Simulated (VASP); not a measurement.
# Si (P6/mmm) in VASP: a series of runs

Runs on Si. Level: r2SCAN. Tasks: single point, relaxation of cell and atoms.

Program: VASP 6.6.1. These are calculated values, not measurements. Logs are shortened: lines on timing, memory, paths and dates and some standing lists are left out, and cuts for length are marked.

**1. The cell of the first run**

It takes space group P6/mmm (No. 191, hexagonal). The conventional cell has a = 3.571 Å, b = 3.571 Å, c = 2.208 Å, α = 90.00°, β = 90.00°, γ = 120.00°. Within 2.9 Å of Si (site symmetry 6/mmm) lie 14 Si at 2.21 to 2.34 Å. Within 2.7 Å of Si (site symmetry -6m2) lie 11 Si at 2.06 to 2.34 Å.

**2. Single point, r2SCAN**

File POSCAR:

```
Si
1.0
    3.5712635602      0.0000000000      0.0000000000
   -1.7856317801      3.0928049668      0.0000000000
    0.0000000000      0.0000000000      2.2082335313
Si
3
Direct
    0.0000000000      0.0000000000      0.0000000000
    0.3333333333      0.6666666667      0.5000000000
    0.6666666667      0.3333333333      0.5000000000
```

File INCAR.step1:

```
SYSTEM = Si
ALGO = Normal ; EDIFF = 1E-4
ENCUT = 520 ; GGA = PE
ISMEAR = 0 ; LASPH = .TRUE.
LCHARG = .FALSE. ; LREAL = .FALSE.
LWAVE = .TRUE. ; NBANDS = 13
NELM = 100 ; PREC = Accurate
SIGMA = 0.1
```

File INCAR.step2:

```
SYSTEM = Si
ALGO = Normal ; EDIFF = 1E-6
ENCUT = 520 ; ISIF = 2
ISMEAR = 0 ; ISTART = 1
LASPH = .TRUE. ; LCHARG = .FALSE.
LMIXTAU = .TRUE. ; LREAL = .FALSE.
LWAVE = .FALSE. ; METAGGA = R2SCAN
NBANDS = 13 ; NELM = 100
PREC = Accurate ; SIGMA = 0.1
```

File KPOINTS:

```
k-points
0
G
  6 6 8
  0 0 0
```

Potentials or basis: VASP PAW PBE potentials, release 64 (Si).

Command:

```bash
$ cat potpaw_PBE.64/Si/POTCAR > POTCAR
$ cp INCAR.step1 INCAR
$ mpirun -np 1 vasp_std > vasp.out
$ cp INCAR.step2 INCAR
$ mpirun -np 1 vasp_std > vasp.out
```

OUTCAR:

```text
SYSTEM = Si
   EDIFF = 1E-6
   ENCUT = 520
   ISIF = 2
   ISMEAR = 0
   ISTART = 1
   LASPH = .TRUE.
   LREAL = .FALSE.
   METAGGA = R2SCAN
   NELM = 100
   PREC = Accurate

 ion  position               nearest neighbor table
   1  0.000  0.000  0.000-   2 2.34   3 2.34   2 2.34   3 2.34   3 2.34   3 2.34   2 2.34   2 2.34
                             3 2.34   3 2.34   2 2.34   2 2.34
   2  0.333  0.667  0.500-   3 2.06   3 2.06   3 2.06   1 2.34   1 2.34   1 2.34   1 2.34   1 2.34
                             1 2.34   3 3.02   3 3.02   3 3.02   3 3.02   3 3.02   3 3.02
   3  0.667  0.333  0.500-   2 2.06   2 2.06   2 2.06   1 2.34   1 2.34   1 2.34   1 2.34   1 2.34
                             1 2.34   2 3.02   2 3.02   2 3.02   2 3.02   2 3.02   2 3.02

  LATTYP: Found a hexagonal cell.
 ALAT       =     3.5712635602
 C/A-ratio  =     0.6183339577

  Lattice vectors:

 A1 = (   3.5712635602,   0.0000000000,   0.0000000000)
 A2 = (  -1.7856317801,   3.0928049668,   0.0000000000)
 A3 = (   0.0000000000,   0.0000000000,   2.2082335313)

Analysis of symmetry for initial positions (statically):
=====================================================================
 Subroutine PRICEL returns:
 Original cell was already a primitive cell.

 Routine SETGRP: Setting up the symmetry group for a
 hexagonal supercell.

 Subroutine GETGRP returns: Found 24 space group operations
 (whereof 24 operations were pure point group operations)
 out of a pool of 24 trial point group operations.

The static configuration has the point symmetry D_6h.

Analysis of symmetry for dynamics (positions and initial velocities):
=====================================================================
 Subroutine PRICEL returns:
 Original cell was already a primitive cell.

 Routine SETGRP: Setting up the symmetry group for a
 hexagonal supercell.

 Subroutine GETGRP returns: Found 24 space group operations
 (whereof 24 operations were pure point group operations)
 out of a pool of 24 trial point group operations.

The dynamic configuration has the point symmetry D_6h.

 Subroutine INISYM returns: Found 24 space group operations
 (whereof 24 operations are pure point group operations),
 and found     1 'primitive' translations

----------------------------------------------------------------------------------------

                                     Primitive cell

  volume of cell :      24.3904

  direct lattice vectors                    reciprocal lattice vectors
     3.571263560  0.000000000  0.000000000     0.280012937  0.161665545  0.000000000
    -1.785631780  3.092804967  0.000000000     0.000000000  0.323331090  0.000000000
     0.000000000  0.000000000  2.208233531     0.000000000  0.000000000  0.452850655

  length of vectors
     3.571263560  3.571263560  2.208233531     0.323331090  0.323331090  0.452850655

  position of ions in fractional coordinates (direct lattice)
     0.000000000  0.000000000  0.000000000
     0.333333333  0.666666667  0.500000000
     0.666666667  0.333333333  0.500000000

  ion indices of the primitive-cell ions
   primitive index   ion index
                 1           1
                 2           2
                 3           3

----------------------------------------------------------------------------------------

 KPOINTS: k-points

Automatic generation of k-mesh.
 Grid dimensions read from file:
 generate k-points for:    6    6    8

 Generating k-lattice:

  Cartesian coordinates                     Fractional coordinates (reciprocal lattice)
     0.046668823  0.026944257  0.000000000     0.166666667  0.000000000  0.000000000
     0.000000000  0.053888515  0.000000000     0.000000000  0.166666667  0.000000000
     0.000000000  0.000000000  0.056606332     0.000000000  0.000000000  0.125000000

  Length of vectors
     0.053888515  0.053888515  0.056606332

  Shift w.r.t. Gamma in fractional coordinates (k-lattice)
     0.000000000  0.000000000  0.000000000

 Subroutine IBZKPT returns following result:
 ===========================================

 Found     35 irreducible k-points:

 Following reciprocal coordinates:
            Coordinates               Weight
  0.000000  0.000000  0.000000      1.000000
  0.166667 -0.000000  0.000000      6.000000
  0.333333 -0.000000  0.000000      6.000000
  0.500000 -0.000000  0.000000      3.000000
  0.166667  0.166667  0.000000      6.000000
  0.333333  0.166667  0.000000     12.000000
[... 16 lines left out ...]
  0.166667 -0.000000  0.375000     12.000000
  0.333333 -0.000000  0.375000     12.000000
 [... further k-points ...]
   k-points           NKPTS =     35   k-points in BZ     NKDIM =     35   number of bands    NBANDS=     13
   number of dos      NEDOS =    301   number of ions     NIONS =      3
   total plane-waves  NPLWV =  12544
   dimension x,y,z NGX =    28 NGY =   28 NGZ =   16
   dimension x,y,z NGXF=    56 NGYF=   56 NGZF=   32
   ions per type =               3
   NGX,Y,Z   is equivalent  to a cutoff of  13.03, 13.03, 12.05 a.u.
   NGXF,Y,Z  is equivalent  to a cutoff of  26.07, 26.07, 24.09 a.u.
 SYSTEM =  Si
   PREC   = accura    normal or accurate (medium, high low for compatibility)
   ISTART =      1    job   : 0-new  1-cont  2-samecut
   ICHARG =      0    charge: 1-file 2-atom 10-const
   ISPIN  =      1    spin polarized calculation?
   LNONCOLLINEAR =      F non collinear calculations
   LSORBIT =      F    spin-orbit coupling
   LASPH  =      T    aspherical Exc in radial PAW
   ENCUT  =  520.0 eV  38.22 Ry    6.18 a.u.   6.64  6.64  4.11*2*pi/ulx,y,z
   NELM   =    100;   NELMIN=  2; NELMDL=  0     # of ELM steps
   EDIFF  = 0.1E-05   stopping-criterion for ELM
   LREAL  =      F    real-space projection
   EDIFFG = 0.1E-04   stopping-criterion for IOM
   NSW    =      0    number of steps for IOM
   IBRION =     -1    ionic relax: 0-MD 1-quasi-New 2-CG
   NFREE  =      0    steps in history (QN), initial steepest desc. (CG)
   ISIF   =      2    stress and relaxation
   ISYM   =      2    0-nonsym 1-usesym 2-fastsym
   POTIM  = 0.5000    time-step for ionic-motion
   TEBEG  =    0.0;   TEEND  =   0.0 temperature during run
   PSTRESS=    0.0 pullay stress
   NELECT =      12.0000    total number of electrons
   NUPDOWN=      -1.0000    fix difference up-down
   EMIN   =  10.00;   EMAX   =-10.00  energy-range for DOS
   EFERMI =   0.00;   METHOD = LEGACY
   ISMEAR =     0;   SIGMA  =   0.10  broadening in eV -4-tet -1-fermi 0-gaus
   EFERMI_NEDOS =   21; number of points for ismear=-14 and -15
   IALGO  =     38    algorithm
   IMIX   =      4    mixing-type and parameters
     AMIX     =   0.40;   BMIX     =  1.00
     AMIX_MAG =   1.60;   BMIX_MAG =  1.00
  volume/ion in A,a.u.               =       8.13        54.86
  Fermi-wavevector in a.u.,A,eV,Ry     =   1.292395  2.442273 22.725622  1.670286
  Thomas-Fermi vector in A             =   2.424106
   LORBIT       =      0    0 simple, 1 ext, 2 COOP (PROOUT), +10 PAW based schemes
   METAGGA = R2SCAN    functional components
   LHFCALC =     F    Hartree Fock is set to
   AEXX    =    0.0000 exact exchange contribution
   IVDW    =     0    specifies the selected vdW correction
   LEPSILON=     F    determine dielectric tensor
   LRPA    =     F    only Hartree local field effects (RPA)
 non-spin polarized calculation
 Gauss-broadening in eV      SIGMA  =   0.10
  energy-cutoff  :      520.00
  volume of cell :       24.39
 maximum number of plane-waves:       680
 NGX is ok and might be reduce to    28
   NGX = 13   NGY = 13   NGZ =  9

 number of electron      11.9999999 magnetization

 Free energy of the ion-electron system (eV)
  ---------------------------------------------------
  ext. energy  EPLUGINS =         0.00000000
  ---------------------------------------------------
  free energy    TOTEN  =       -17.60648837 eV

  energy without entropy =      -17.60291009  energy(sigma->0) =      -17.60469923

 E-fermi :  19.5352     XC(G=0): -14.5548

 val. band max:       19.5048095984   @ k =   0.5000  -0.0000   0.3750
 cond. band min:      19.5507606261   @ k =   0.1667  -0.0000   0.2500
 fundamental gap:      0.0459510277
 Fermi energy:        19.5351994268

 k-point     1 :       0.0000    0.0000    0.0000
  band No.  band energies     occupation
      1      -2.2225      2.00000
      2      11.8170      2.00000
      3      11.8170      2.00000
      4      11.8868      2.00000
      5      11.8868      2.00000
      6      15.4380      2.00000
      7      16.0500      2.00000
      8      27.1150      0.00000
      9      28.2237      0.00000
     10      37.3910      0.00000
     11      37.4573      0.00000
     12      37.4573      0.00000
     13      38.6869      0.00000

 k-point     2 :       0.1667   -0.0000    0.0000
  band No.  band energies     occupation
      1      -1.7825      2.00000
      2       8.2591      2.00000
      3       9.8509      2.00000
      4      11.8298      2.00000
      5      14.6656      2.00000
      6      17.5917      2.00000
      7      18.8733      2.00000
      8      27.4523      0.00000
      9      28.4596      0.00000
     10      33.6267      0.00000
     11      34.7542      0.00000
     12      35.5522      0.00000
     13      36.5724      0.00000

 k-point     3 :       0.3333   -0.0000    0.0000
  band No.  band energies     occupation
      1      -0.4715      2.00000
      2       4.6323      2.00000
      3       8.6548      2.00000
      4      10.8025      2.00000
      5      18.2958      2.00000
      6      20.8756      0.00000
      7      24.1419      0.00000
      8      27.9510      0.00000
      9      28.1330      0.00000
     10      28.4666      0.00000
     11      31.5159      0.00000
     12      32.5432      0.00000
     13      35.0483      0.00000
[... 305 lines left out ...]
 k-point    23 :       0.1667   -0.0000    0.3750
  band No.  band energies     occupation
      1       2.5042      2.00000
      2       9.6353      2.00000
      3      12.4425      2.00000
      4      13.8156      2.00000
      5      15.9682      2.00000
      6      18.6305      2.00000
      7      19.2886      1.99951
      8      21.0532      0.00000
      9      21.1490      0.00000
     10      23.2312      0.00000
     11      24.9497      0.00000
     12      26.0225      0.00000
     13      30.1046      0.00000

 k-point    24 :       0.3333   -0.0000    0.3750
  band No.  band energies     occupation
      1       3.7702      2.00000
      2       8.5948      2.00000
      3      11.1093      2.00000
      4      12.6151      2.00000
      5      14.6562      2.00000
      6      16.8981      2.00000
      7      19.9136      0.00000
      8      21.4064      0.00000
      9      22.2386      0.00000
     10      26.8890      0.00000
     11      28.6813      0.00000
     12      29.1898      0.00000
     13      32.9226      0.00000

 [... further k-points ...]
[... 5 lines left out ...]
  --------------------------------------------------------------------------------------
  -------------------------------------------------------------------------------------
  Total       30.9454449     30.9454449     24.4435058      0.0000000      0.0000000     -0.0000000
  in kB     2032.7682893   2032.7682894   1605.6638902      0.0000000      0.0000000     -0.0000000
  external PRESSURE =    1890.4001563 kB  Pullay stress =       0.0000000 kB

 VOLUME and BASIS-vectors are now :
 -----------------------------------------------------------------------------
  energy-cutoff  :      520.00
  volume of cell :       24.39
      direct lattice vectors                 reciprocal lattice vectors
     3.571263560  0.000000000  0.000000000     0.280012937  0.161665545  0.000000000
    -1.785631780  3.092804967  0.000000000     0.000000000  0.323331090  0.000000000
     0.000000000  0.000000000  2.208233531     0.000000000  0.000000000  0.452850655

 POSITION                                       TOTAL-FORCE (eV/Angst)
 -----------------------------------------------------------------------------------
      0.00000      0.00000      0.00000         0.000000      0.000000      0.000000
     -0.00000      2.06187      1.10412        -0.000000     -0.000000      0.000000
      1.78563      1.03093      1.10412         0.000000      0.000000      0.000000
 -----------------------------------------------------------------------------------
    total drift:                                0.000000     -0.000000     -0.000000

  FREE ENERGIE OF THE ION-ELECTRON SYSTEM (eV)
  ---------------------------------------------------
  free  energy   TOTEN  =       -17.6064883682 eV

  energy  without entropy=      -17.6029100868  energy(sigma->0) =      -17.60469923
```

Run time: 24 s. Hardware: 1 thread of Intel Xeon 6975P-C, shared host; peak memory 0.14 GiB.

What came out:

* Free energy: -17.6065 eV
* Pressure: 189.0 GPa
* Band gap on the k mesh: zero (band 6 reaches 22.97 eV, above the bottom of band 7 at 16.05 eV)

Stress tensor (GPa, compression positive):
```
203.28   0.00   0.00
  0.00 203.28   0.00
  0.00   0.00 160.57
```

Caveat: the PAW data sets were made with another functional, which shifts forces and pressure a little.

**3. Single point, r2SCAN**

This run uses another cell than the first one, of 14.35 Å³/atom, 1.765 times its volume.

File POSCAR:

```
Si
1.0
    4.3786705646      0.0000000000      0.0000000000
   -2.1893352823      3.7920399437      0.0000000000
    0.0000000000      0.0000000000      2.5924863451
Si
3
Direct
    0.0000000000      0.0000000000      0.0000000000
    0.3333333333      0.6666666667      0.5000000000
    0.6666666667      0.3333333333      0.5000000000
```

File INCAR.step1:

```
ALGO     = Normal         # electronic algorithm
EDIFF    = 1E-4           # SCF threshold, eV
ENCUT    = 520            # plane-wave cutoff, eV
GGA      = PE             # functional
ISMEAR   = 0              # smearing method
LASPH    = T              # aspherical terms in the spheres
LCHARG   = F              # write CHGCAR
LREAL    = F              # projectors in reciprocal space
LWAVE    = T              # write WAVECAR
NBANDS   = 13             # bands
NELM     = 80             # most SCF steps
PREC     = Accurate       # precision mode
SIGMA    = 0.1            # smearing width, eV
```

File INCAR.step2:

```
ALGO     = Normal         # electronic algorithm
EDIFF    = 1E-7           # SCF threshold, eV
ENCUT    = 520            # plane-wave cutoff, eV
ISIF     = 2              # what is computed and relaxed
ISMEAR   = 0              # smearing method
ISTART   = 1            
LASPH    = T              # aspherical terms in the spheres
LCHARG   = F              # write CHGCAR
LMIXTAU  = T            
LREAL    = F              # projectors in reciprocal space
LWAVE    = F              # write WAVECAR
METAGGA  = R2SCAN         # meta-GGA
NBANDS   = 13             # bands
NELM     = 80             # most SCF steps
PREC     = Accurate       # precision mode
SIGMA    = 0.1            # smearing width, eV
```

File KPOINTS:

```
k-points
0
Gamma
  6 6 8
```

Potentials or basis: VASP PAW PBE potentials, release 64 (Si).

Command:

```bash
$ cat potpaw_PBE.64/Si/POTCAR > POTCAR
$ cp INCAR.step1 INCAR
$ mpirun -np 1 vasp_std > vasp.out
$ cp INCAR.step2 INCAR
$ mpirun -np 1 vasp_std > vasp.out
```

OUTCAR:

```text
EDIFF = 1E-7
   ENCUT = 520
   ISIF = 2
   ISMEAR = 0
   ISTART = 1
   LASPH = T
   LREAL = F
   METAGGA = R2SCAN
   NELM = 80
   PREC = Accurate

 ion  position               nearest neighbor table
   1  0.000  0.000  0.000-   2 2.84   3 2.84   2 2.84   3 2.84   2 2.84   2 2.84   3 2.84   3 2.84
                             3 2.84   3 2.84   2 2.84   2 2.84
   2  0.333  0.667  0.500-   3 2.53   3 2.53   3 2.53   1 2.84   1 2.84   1 2.84   1 2.84   1 2.84
                             1 2.84
   3  0.667  0.333  0.500-   2 2.53   2 2.53   2 2.53   1 2.84   1 2.84   1 2.84   1 2.84   1 2.84
[... 578 lines left out ...]
     13      18.8619      0.00000

 [... further k-points ...]
[... 5 lines left out ...]
  --------------------------------------------------------------------------------------
  -------------------------------------------------------------------------------------
  Total        0.0188841      0.0188841      0.0452101      0.0000000      0.0000000      0.0000000
  in kB        0.7028721      0.7028721      1.6827291      0.0000000      0.0000000      0.0000000
  external PRESSURE =       1.0294911 kB  Pullay stress =       0.0000000 kB

 VOLUME and BASIS-vectors are now :
 -----------------------------------------------------------------------------
  energy-cutoff  :      520.00
  volume of cell :       43.05
      direct lattice vectors                 reciprocal lattice vectors
     4.378670565  0.000000000  0.000000000     0.228379821  0.131855151  0.000000000
    -2.189335282  3.792039944  0.000000000     0.000000000  0.263710302  0.000000000
     0.000000000  0.000000000  2.592486345     0.000000000  0.000000000  0.385730093

 POSITION                                       TOTAL-FORCE (eV/Angst)
 -----------------------------------------------------------------------------------
      0.00000      0.00000      0.00000        -0.000000     -0.000000      0.000000
     -0.00000      2.52803      1.29624        -0.000000     -0.000000      0.000000
      2.18934      1.26401      1.29624         0.000000      0.000000     -0.000000
 -----------------------------------------------------------------------------------
    total drift:                                0.000000     -0.000000     -0.000000

  FREE ENERGIE OF THE ION-ELECTRON SYSTEM (eV)
  ---------------------------------------------------
  free  energy   TOTEN  =       -24.1884505219 eV

  energy  without entropy=      -24.1816874239  energy(sigma->0) =      -24.18506897
```

OUTCAR.step1:

```text
EDIFF = 1E-4
   ENCUT = 520
   GGA = PE
   ISMEAR = 0
[... 614 lines left out ...]
      0.00000      0.00000      0.00000         0.000000      0.000000     -0.000000
     -0.00000      2.52803      1.29624        -0.000000     -0.000000     -0.000000
      2.18934      1.26401      1.29624         0.000000      0.000000      0.000000
 -----------------------------------------------------------------------------------
    total drift:                               -0.000000     -0.000000     -0.000000

  FREE ENERGIE OF THE ION-ELECTRON SYSTEM (eV)
  ---------------------------------------------------
  free  energy   TOTEN  =       -14.7766166827 eV

  energy  without entropy=      -14.7695169678  energy(sigma->0) =      -14.77306683
```

OSZICAR.step1:

```text
N       E                     dE             d eps       ncg     rms          rms(c)
DAV:   1     0.121461995968E+02    0.12146E+02   -0.48798E+03   910   0.754E+02
DAV:   2    -0.139632147702E+02   -0.26109E+02   -0.24210E+02  1131   0.111E+02
DAV:   3    -0.148402310044E+02   -0.87702E+00   -0.86892E+00  1225   0.165E+01
DAV:   4    -0.148448660704E+02   -0.46351E-02   -0.46333E-02  1098   0.153E+00
DAV:   5    -0.148448906314E+02   -0.24561E-04   -0.24560E-04  1181   0.100E-01    0.480E+00
DAV:   6    -0.147964007750E+02    0.48490E-01   -0.46542E-02  1103   0.973E-01    0.272E+00
DAV:   7    -0.147774154369E+02    0.18985E-01   -0.26067E-02  1081   0.797E-01    0.240E-01
DAV:   8    -0.147766683701E+02    0.74707E-03   -0.17994E-03  1148   0.225E-01    0.126E-01
DAV:   9    -0.147766166827E+02    0.51687E-04   -0.21210E-04   966   0.840E-02
   1 F= -.14776617E+02 E0= -.14773067E+02  d E =-.709971E-02
```

It took 51 s on 1 thread of Intel Xeon 6975P-C, shared host; peak memory 0.16 GiB.

Results:

```
Free energy            : -24.1885 eV
Pressure               : 0.1 GPa
Band gap on the k mesh : zero (band 6 reaches 12.90 eV, above the bottom of band 7 at 5.52 eV)
```

Stress tensor (GPa, compression positive):
```
0.07 0.00 0.00
0.00 0.07 0.00
0.00 0.00 0.17
```

Caveat: the PAW data sets were made with another functional, which shifts forces and pressure a little.

(Part 1 of 2 ends here.)
